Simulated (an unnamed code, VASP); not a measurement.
# Cross-check of SnSe between VASP and the unnamed code

One calculation is typed for both programs; each brings its own data sets. How far apart do they land? The cell is taken from a series of runs on this material, whose earlier steps may have relaxed, scaled, displaced or heated it; both programs get it as it stands.

Main program and level: unnamed code; plane waves, with VASP 6.6.1 beside it; PBE.

### Step 1. The starting structure

The structure is orthorhombic, space group Pnma (No. 62). Conventional cell: a = 11.502 Å, b = 4.154 Å, c = 4.444 Å, α = 90.00°, β = 90.00°, γ = 90.00°. Nearest to Sn lie 5 Se at 2.77 to 3.32 Å. Nearest to Se lie 5 Sn at 2.77 to 3.32 Å. Farther neighbours and most contacts between anions are not listed.

As a file:

```xyz
8
Lattice="11.5022 0.0000 0.0000 0.0000 4.1540 0.0000 0.0000 0.0000 4.4445" Properties=species:S:1:pos:R:3 pbc="T T T"
Sn    7.1094    3.1155    1.7668
Sn   10.1439    1.0385    3.9891
Sn    4.3928    1.0385    2.6777
Sn    1.3583    3.1155    0.4554
Se    1.6489    1.0385    2.3254
Se    7.4000    1.0385    4.3414
Se    4.1022    3.1155    0.1031
Se    9.8533    3.1155    2.1191
```

### Step 2. VASP: single point, PBE

A single point takes one fixed geometry, so differences don't come from the geometry; what else differs is listed under the comparison.

Lines of VASP's logs that name or quote its potential files are left out.

INCAR reads:

```
SYSTEM = SnSe
PREC = Accurate
ENCUT = 400
EDIFF = 1E-06
NELM = 120
ISMEAR = 0
SIGMA = 0.01
LREAL = .FALSE.
ALGO = Normal
GGA = PE
NBANDS = 49
LORBIT = 11
LWAVE = .FALSE.
LCHARG = .FALSE.
ISIF = 2
LASPH = .TRUE.
GGA_COMPAT = .FALSE.
EFERMI = MIDGAP
KPAR = 2
```

POSCAR reads:

```
SnSe
1.0
   11.5022000000      0.0000000000      0.0000000000
    0.0000000000      4.1540000000      0.0000000000
    0.0000000000      0.0000000000      4.4445000000
Sn Se
4 4
Direct
    0.6180906623      0.7500000000      0.3975350380
    0.8819093377      0.2500000000      0.8975350380
    0.3819093377      0.2500000000      0.6024649620
    0.1180906623      0.7500000000      0.1024649620
    0.1433532693      0.2500000000      0.5232051378
    0.6433532693      0.2500000000      0.9767948622
    0.3566467307      0.7500000000      0.0232051378
    0.8566467307      0.7500000000      0.4767948622
```

KPOINTS reads:

```
Automatic mesh
0
Gamma
2 6 6
0 0 0
```

Potentials, in the order of the species: Sn_d and Se (PBE family, release 64).

Run with:

```
> mpirun -np 2 vasp_std
```

Numbers of over 12 decimals in the logs are rounded to 6 here.

The program printed:

```text
[banner, memory and clock lines left out]
running    2 mpi-ranks, on    1 nodes
 distrk:  each k-point on    1 cores,    2 groups
 distr:  one band on    1 cores,    1 groups

 POSCAR found type information on POSCAR SnSe
 POSCAR found :  2 types and       8 ions
 LDA part: xc-table for (Slater+PW92), standard interpolation
 POSCAR, INCAR and KPOINTS ok, starting setup
 FFT: planning ... GRIDC
 FFT: planning ... GRID_SOFT
 FFT: planning ... GRID
 WAVECAR not read
 entering main loop
       N       E                     dE             d eps       ncg     rms          rms(c)
DAV:   1     0.796350709147E+03    0.79635E+03   -0.32022E+04  3314   0.181E+03
DAV:   2     0.995235526940E+02   -0.69683E+03   -0.67595E+03  3144   0.529E+02
DAV:   3    -0.251037742779E+02   -0.12463E+03   -0.11904E+03  3753   0.189E+02
DAV:   4    -0.332394293576E+02   -0.81357E+01   -0.79962E+01  3685   0.494E+01
DAV:   5    -0.335119980307E+02   -0.27257E+00   -0.27180E+00  3736   0.932E+00    0.645E+00
DAV:   6    -0.327815754069E+02    0.73042E+00   -0.13588E+00  4285   0.571E+00    0.404E+00
DAV:   7    -0.327767148968E+02    0.48605E-02   -0.58083E-01  4040   0.264E+00    0.154E+00
DAV:   8    -0.327739896965E+02    0.27252E-02   -0.59722E-02  4102   0.155E+00    0.335E-01
DAV:   9    -0.327741919613E+02   -0.20226E-03   -0.77519E-03  3883   0.576E-01    0.107E-01
DAV:  10    -0.327742998304E+02   -0.10787E-03   -0.80825E-04  3869   0.138E-01    0.591E-02
DAV:  11    -0.327743629117E+02   -0.63081E-04   -0.25955E-04  4063   0.910E-02    0.205E-02
DAV:  12    -0.327743488176E+02    0.14094E-04   -0.40848E-05  4012   0.339E-02    0.746E-03
DAV:  13    -0.327743493268E+02   -0.50924E-06   -0.61306E-06  2999   0.948E-03
   1 F= -.32774349E+02 E0= -.32774349E+02  d E =0.000000E+00
```

From OUTCAR (step 2):

```text
ion  position               nearest neighbor table
   1  0.618  0.750  0.398-   8 2.77   6 2.81   6 2.81   3 3.54   3 3.54
   2  0.882  0.250  0.898-   6 2.77   8 2.81   8 2.81   4 3.54   4 3.54
   3  0.382  0.250  0.602-   5 2.77   7 2.81   7 2.81   1 3.54   1 3.54
   4  0.118  0.750  0.102-   7 2.77   5 2.81   5 2.81   2 3.54   2 3.54
   5  0.143  0.250  0.523-   3 2.77   4 2.81   4 2.81
   6  0.643  0.250  0.977-   2 2.77   1 2.81   1 2.81
   7  0.357  0.750  0.023-   4 2.77   3 2.81   3 2.81
   8  0.857  0.750  0.477-   1 2.77   2 2.81   2 2.81

  LATTYP: Found a simple orthorhombic cell.
 ALAT       =     4.1540000000
 B/A-ratio  =     1.0699325951
 C/A-ratio  =     2.7689455946

 Subroutine GETGRP returns: Found  8 space group operations
 (whereof  2 operations were pure point group operations)

The static configuration has the point symmetry S_2 .
 The point group associated with its full space group is D_2h.

 Found     32 irreducible k-points:

   k-points           NKPTS =     32   k-points in BZ     NKDIM =     32   number of bands    NBANDS=     49

   dimension x,y,z NGX =    80 NGY =   28 NGZ =   30
   dimension x,y,z NGXF=   160 NGYF=   56 NGZF=   60

   ENCUT  =  400.0 eV  29.40 Ry    5.42 a.u.  18.76  6.77  7.25*2*pi/ulx,y,z

   NELECT =      80.0000    total number of electrons

 k-points in reciprocal lattice and weights: Automatic mesh
   0.00000000  0.00000000  0.00000000       0.014
   0.50000000  0.00000000  0.00000000       0.014
   0.00000000  0.16666667  0.00000000       0.028
   0.50000000  0.16666667  0.00000000       0.028
   0.00000000  0.33333333  0.00000000       0.028
   0.50000000  0.33333333  0.00000000       0.028
   0.00000000  0.50000000  0.00000000       0.014
   0.50000000  0.50000000  0.00000000       0.014
   0.00000000  0.00000000  0.16666667       0.028
[...]
0.00000000  0.50000000  0.50000000       0.014
   0.50000000  0.50000000  0.50000000       0.014

 average (electrostatic) potential at core
       1-101.4465       2-101.4465       3-101.4465       4-101.4465       5 -52.5886
       6 -52.5886       7 -52.5886       8 -52.5886

 E-fermi :   5.7798

 k-point     1 :       0.0000    0.0000    0.0000
  band No.  band energies     occupation
    ...
     36       3.6255      2.00000
     37       3.9566      2.00000
     38       4.3002      2.00000
     39       4.7776      2.00000
     40       4.9890      2.00000
     41       6.1560      0.00000
     42       8.4032      0.00000
     43       8.5948      0.00000
     44       8.6039      0.00000
     45       8.8126      0.00000
    ...

 k-point     2 :       0.5000    0.0000    0.0000
  band No.  band energies     occupation
    ...
     36       3.3459      2.00000
     37       3.6731      2.00000
     38       3.6731      2.00000
     39       4.9423      2.00000
     40       4.9423      2.00000
     41       8.0878      0.00000
     42       8.0878      0.00000
     43       8.2420      0.00000
     44       8.2420      0.00000
     45       9.2985      0.00000
    ...

 k-point     3 :       0.0000    0.1667    0.0000
  band No.  band energies     occupation
    ...
     36       3.7231      2.00000
     37       3.9426      2.00000
     38       4.7583      2.00000
     39       4.8023      2.00000
     40       4.8508      2.00000
     41       6.3684      0.00000
     42       7.4067      0.00000
     43       8.3163      0.00000
     44       8.6271      0.00000
     45       8.6362      0.00000
    ...

  Total        3.0446651      2.8172347      2.4161350      0.0000000     -0.0000000      0.0000000
  in kB       22.9709941     21.2551070     18.2289419      0.0000000     -0.0000000      0.0000000
  external PRESSURE =      20.8183477 kB  Pullay stress =       0.0000000 kB

  energy-cutoff  :      400.00
  volume of cell :      212.36
      direct lattice vectors                 reciprocal lattice vectors
    11.502200000  0.000000000  0.000000000     0.086939890  0.000000000  0.000000000
     0.000000000  4.154000000  0.000000000     0.000000000  0.240731825  0.000000000
     0.000000000  0.000000000  4.444500000     0.000000000  0.000000000  0.224997188

 POSITION                                       TOTAL-FORCE (eV/Angst)
 -----------------------------------------------------------------------------------
      7.10940      3.11550      1.76684        -0.022603     -0.000000      0.012353
     10.14390      1.03850      3.98909         0.022603      0.000000      0.012353
      4.39280      1.03850      2.67766         0.022603     -0.000000     -0.012353
      1.35830      3.11550      0.45541        -0.022603      0.000000     -0.012353
      1.64888      1.03850      2.32539        -0.017617     -0.000000      0.002923
      7.39998      1.03850      4.34136        -0.017617     -0.000000     -0.002923
      4.10222      3.11550      0.10314         0.017617     -0.000000      0.002923
      9.85332      3.11550      2.11911         0.017617     -0.000000     -0.002923
 -----------------------------------------------------------------------------------
    total drift:                               -0.000000      0.000000      0.000000

  FREE ENERGIE OF THE ION-ELECTRON SYSTEM (eV)
  ---------------------------------------------------
  free  energy   TOTEN  =       -32.7743493268 eV

  energy  without entropy=      -32.7743493268  energy(sigma->0) =      -32.77434933

 total charge
# of ion       s       p       d       tot
------------------------------------------
    1        1.348   0.746   9.995  12.089
    2        1.348   0.746   9.995  12.089
    3        1.348   0.746   9.995  12.089
    4        1.348   0.746   9.995  12.089
    5        1.473   2.325   0.025   3.823
    6        1.473   2.325   0.025   3.823
    7        1.473   2.325   0.025   3.823
    8        1.473   2.325   0.025   3.823
--------------------------------------------------
tot         11.282  12.285  40.080  63.648

[... 3 further parts left out ...]
```

The run ends at a pressure of 2.08 GPa, with forces up to 0.026 eV/Å.

### Step 3. The unnamed code: single point, PBE

The unnamed code runs on its default PAW (the set named soft_2) files.

The same cell, functional and mesh now go to the unnamed code, which takes its cutoff from its data sets.

input.yaml reads:

```yaml
crystal:
  lattice:
    - [11.5022, 0.0, 0.0]
    - [0.0, 4.154, 0.0]
    - [0.0, 0.0, 4.4445]
  atoms:
    - { symbol: Sn, position: [0.6180906623, 0.75, 0.397535038] }
    - { symbol: Sn, position: [0.8819093377, 0.25, 0.897535038] }
    - { symbol: Sn, position: [0.3819093377, 0.25, 0.602464962] }
    - { symbol: Sn, position: [0.1180906623, 0.75, 0.102464962] }
    - { symbol: Se, position: [0.1433532693, 0.25, 0.5232051378] }
    - { symbol: Se, position: [0.6433532693, 0.25, 0.9767948622] }
    - { symbol: Se, position: [0.3566467307, 0.75, 0.0232051378] }
    - { symbol: Se, position: [0.8566467307, 0.75, 0.4767948622] }
kpoints:
  mp_grid: { grid: [2, 6, 6] }
hamiltonian:
  xc: pbe
scf:
  occupations: { method: fixed }
  n_extra_bands: 145
output:
  optics: { e_range: [0, 25], de: 0.1, sigma: 0.2 }
```

Run with:

```
> dft run input.yaml --threads 3 --pin off --max-ram 92160MiB --backend cuda --events-out ev --progress --plain --runs-dir out --devices 1 --max-vram 13GiB
```

The program printed:

```text
scf.n_extra_bands = 145 over 60 filled bands (N_el = 120.0): the run solves 205 bands
GPUs: using 1 of 1 available (devices: 1).
Engine: dft, x86_64-unknown-linux-gnu
Pseudopotentials: kind: paw
Pseudopotential: Sn, paw, valence charge 14, recommended cutoff 420 eV (normal), Sn.paw
Pseudopotential: Se, paw, valence charge 16, recommended cutoff 420 eV (normal), Se.paw
Functional definition: PBE
  parameter kappa = 0.804
  parameter beta = 0.066725
  exchange = pbe_x(kappa = kappa, mu = beta*pi^2/3)
  correlation = pbe_c(beta = beta)
device memory: the entry about to start is reckoned to put 7.1 GiB on a device that reports 69.6 GiB free (of which the cap on the GPU budget leaves the run 13.0 GiB)
GPU FFT provider: cuFFT
GPU libraries: cuBLAS 13.8.2, cuFFT 12.4.0, cuSOLVER 12.3.4
Crystal: 8 atoms, lattice volume = 212.359 Å³
Basis set: ecut = 420 eV, 4145 PW (Γ)
Bands: 205, of which v1, the nominal top of the filled ones, is band 60 counted from 1 (59 counted from 0)
Symmetry: 8 space group operations
Space group: Pnma (ITA 62), of the structure as read, at distance tolerance 6.0e-5 Å
k-points: 32 of 72
Non-local potential: Sn, projectors of the file, l = 0: 2, l = 1: 2, l = 2: 2, l = 3: 2
Non-local potential: Se, projectors of the file, l = 0: 2, l = 1: 2, l = 2: 3, l = 3: 1
PAW form: soft (Blöchl's): semilocal exchange-correlation on the pseudo side does not see the compensation charge
PAW one-centre angular grid: Sn, 590 points (default); XC on 64 Gauss nodes
PAW one-centre angular grid: Se, 590 points (default); XC on 64 Gauss nodes
Initial density: superposition of atomic densities (neutral atoms: chi_scale 0, normalization atom), corrected by the library's trained network
Initial wavefunctions: pseudopotential atomic-orbital guess
GPU buffer pool allocated for 72000 grid points (all kernels)
GPU transforms: local potential and band sums: pruned to the plane-wave sphere, on 80×27×30
Functional: x = pbe(κ = 0.804, μ = 0.219515), c = pbe(β = 0.066725)
SCF iter   1: F=—  HF=-45976.560264 eV  |F-HF|=—  |Δ(HF+E_count)|=         —  Δρ=1.30e-3  dr2=3.83e-3  ethr=1.77e-3  ⟨swp⟩=4.2  Hψ=21887  notcnv=0  defer=4499
preconditioner: auto → Resta (q_TF=auto, 2.481 Å⁻¹)  ε∞=1.4  [insulator: Δε(μ)=0.455 eV  Ē_g=35.475 eV  n_scr=56 (ndim 8)  ℏωp=22.8 eV  f_vac=0.001  ε∞_Penn≈1.4]
SCF iter   2: F=—  HF=-45976.559985 eV  |F-HF|=—  |Δ(HF+E_count)|=   2.79e-4  Δρ=5.86e-4  dr2=5.62e-4  ethr=3.19e-6  ⟨swp⟩=2.9  Hψ=9015  notcnv=0  defer=4568
SCF iter   3: F=—  HF=-45976.560783 eV  |F-HF|=—  |Δ(HF+E_count)|=   7.98e-4  Δρ=2.73e-4  dr2=1.15e-4  ethr=4.68e-7  ⟨swp⟩=2.1  Hψ=3176  notcnv=0  defer=4568
SCF iter   4: F=—  HF=-45976.560436 eV  |F-HF|=—  |Δ(HF+E_count)|=   3.47e-4  Δρ=7.31e-5  dr2=1.20e-5  ethr=9.57e-8  ⟨swp⟩=2.1  Hψ=3139  notcnv=0  defer=4456
SCF iter   5: F=—  HF=-45976.560934 eV  |F-HF|=—  |Δ(HF+E_count)|=   4.98e-4  Δρ=1.78e-5  dr2=7.06e-7  ethr=9.97e-9  ⟨swp⟩=2.0  Hψ=3386  notcnv=0  defer=4454
SCF iter   6: F=—  HF=-45976.560935 eV  |F-HF|=—  |Δ(HF+E_count)|=   5.33e-7  Δρ=4.81e-6  dr2=3.99e-8  ethr=5.89e-10  ⟨swp⟩=3.0  Hψ=4026  notcnv=0  defer=4454
SCF iter   7: F=—  HF=-45976.560935 eV  |F-HF|=—  |Δ(HF+E_count)|=   3.02e-8  Δρ=1.69e-6  dr2=7.70e-9  ethr=3.32e-11  ⟨swp⟩=2.0  Hψ=4026  notcnv=0  defer=4454
SCF iter   8: F=—  HF=-45976.560935 eV  |F-HF|=—  |Δ(HF+E_count)|=  6.98e-10  Δρ=4.23e-7  dr2=2.72e-10  ethr=6.42e-12  ⟨swp⟩=2.0  Hψ=4026  notcnv=0  defer=4454
SCF iter   9: F=—  HF=-45976.560935 eV  |F-HF|=—  |Δ(HF+E_count)|=  3.64e-10  Δρ=1.18e-7  dr2=1.96e-11  ethr=1.00e-12  ⟨swp⟩=2.0  Hψ=2460  notcnv=0  defer=4454
SCF iter  10: F=-45976.560935 eV  HF=-45976.560935 eV  |F-HF|=1.46e-11  |Δ(HF+E_count)|=    0.00e0  Δρ=2.00e-8  dr2=6.11e-13  ethr=1.00e-12  ⟨swp⟩=16.2  Hψ=58870  notcnv=0
SCF 1 converged in 10 iterations: F = -45976.560935 eV  dr2 = 6.11e-13
  greatest PAW one-centre occupation: 1.000 electrons in one spin orbital (limit 2), on the Se atom at site 6 (counted from 0), in its partial waves of l = 2
device memory: the entry about to start is reckoned to put 0.1 GiB on a device that reports 68.0 GiB free (of which the cap on the GPU budget leaves the run 13.0 GiB)
Optics k sum: 0 of 32 k-points
Optics k sum: 2 of 32 k-points
[...]
Optics k sum: 5 of 32 k-points
[...]
E sigma→0 (E₀):  -45976.560935 eV
Fermi energy:    9.133173 eV
--- Per-component energies (eV) ---
  E_band       = -1869.761958
  E_kinetic    = 1216.892451
  E_local      = -13187.152296  (includes V_loc(G=0)·N_el)
  E_nonlocal   = -2513.928381
  E_hartree    = 6961.021440
  E_xc         = -1950.395433
  E_vxc        = -779.888979  (∫ρ·V_xc dr)
  E_paw        = -24179.720869  (= ΣΔE_a)
  E_vpaw       = -527.725283  (= ΣTr[D̂ρ^β])
  E_aug_tail   = -0.002343  (compensation charges beyond the density's cutoff)
  E_ewald      = -12323.275503
  E_smearing   = -0.000000  (= −TS)
  E_closure    = 0.000000  (closes the sum)
  Σ components = -45976.560935   (vs F -45976.560935, Δ=0.00e0)
--- Band table (eV; the first three rows and the last of 32) ---
  k-point 0: bands = [... 56 lower, 7.5417, 7.8776, 8.3575, 8.5674, 9.7444, 11.9964, 12.1859, 12.1984, ... 141 higher]
  k-point 1: bands = [... 56 lower, 7.6074, 8.0915, 8.3744, 8.5876, 9.8177, 11.1335, 11.8448, 12.0129, ... 141 higher]
  k-point 2: bands = [... 56 lower, 7.9005, 8.4320, 8.6082, 9.1332, 9.9954, 10.4219, 10.6585, 10.8320, ... 141 higher]
  k-point 31: bands = [... 56 lower, 7.5375, 7.5375, 7.5375, 7.5375, 11.5428, 11.5428, 11.5428, 11.5428, ... 141 higher]
```

Run time: 2 min. Hardware: 1 × NVIDIA H100 80GB HBM3 (shared by up to 6 runs) with 3 threads of AMD EPYC 7R13 (Zen 3), shared host; peak memory 3.7 GiB.

The column dr2 measures how far the density is from self-consistency, as an energy; F and HF (Harris–Foulkes) agree once it is small.

### Step 4. Comparison

Known differences besides the potentials themselves: fixed occupations in the unnamed code, narrow Gaussian smearing in VASP; the data sets hold 120 valence electrons in the unnamed code (on its default PAW (the set named soft_2) files) and 80 in VASP; the cutoff is 420 eV in the unnamed code and 400 eV in VASP. Total energies have different zeros and are not compared.

Compared:

| quantity | unnamed code | VASP | difference |
| --- | --- | --- | --- |
| gap on the k mesh (eV) | 0.456 | 0.451 | +0.005 |

A gap on the mesh is an upper bound, since the band edges may lie between its points.

### Step 5. Summary of results

```
difference in gap on the k mesh (single point, PBE) : 0.0047 eV
```

**Reading.** The difference in gap on the k mesh is 0.0047 eV (single point, PBE), within the 0.08 eV picked in this series as the mark of a large difference. The data sets hold unlike numbers of valence electrons (120 in the unnamed code and 80 in VASP), so part of the differences may come from the potentials. Such differences can come from data sets, numerical settings and the points named under the comparisons, not from the functional's error against experiment.

[Lines on the potential files, build, host, timing and source positions are cut from VASP's logs without a mark.]

[Logs are printed without paths, hosts, clocks, repeated set-up lines and the standing remarks that a program may print on its own settings, such as how far it seeks lower states.]

[Hosts, paths, dates, database ids (printed as entryN), source tags and the programs' standing remarks are cut or masked in the printed files.]

[VASP runs that did not converge can be left out without a line of their own.]
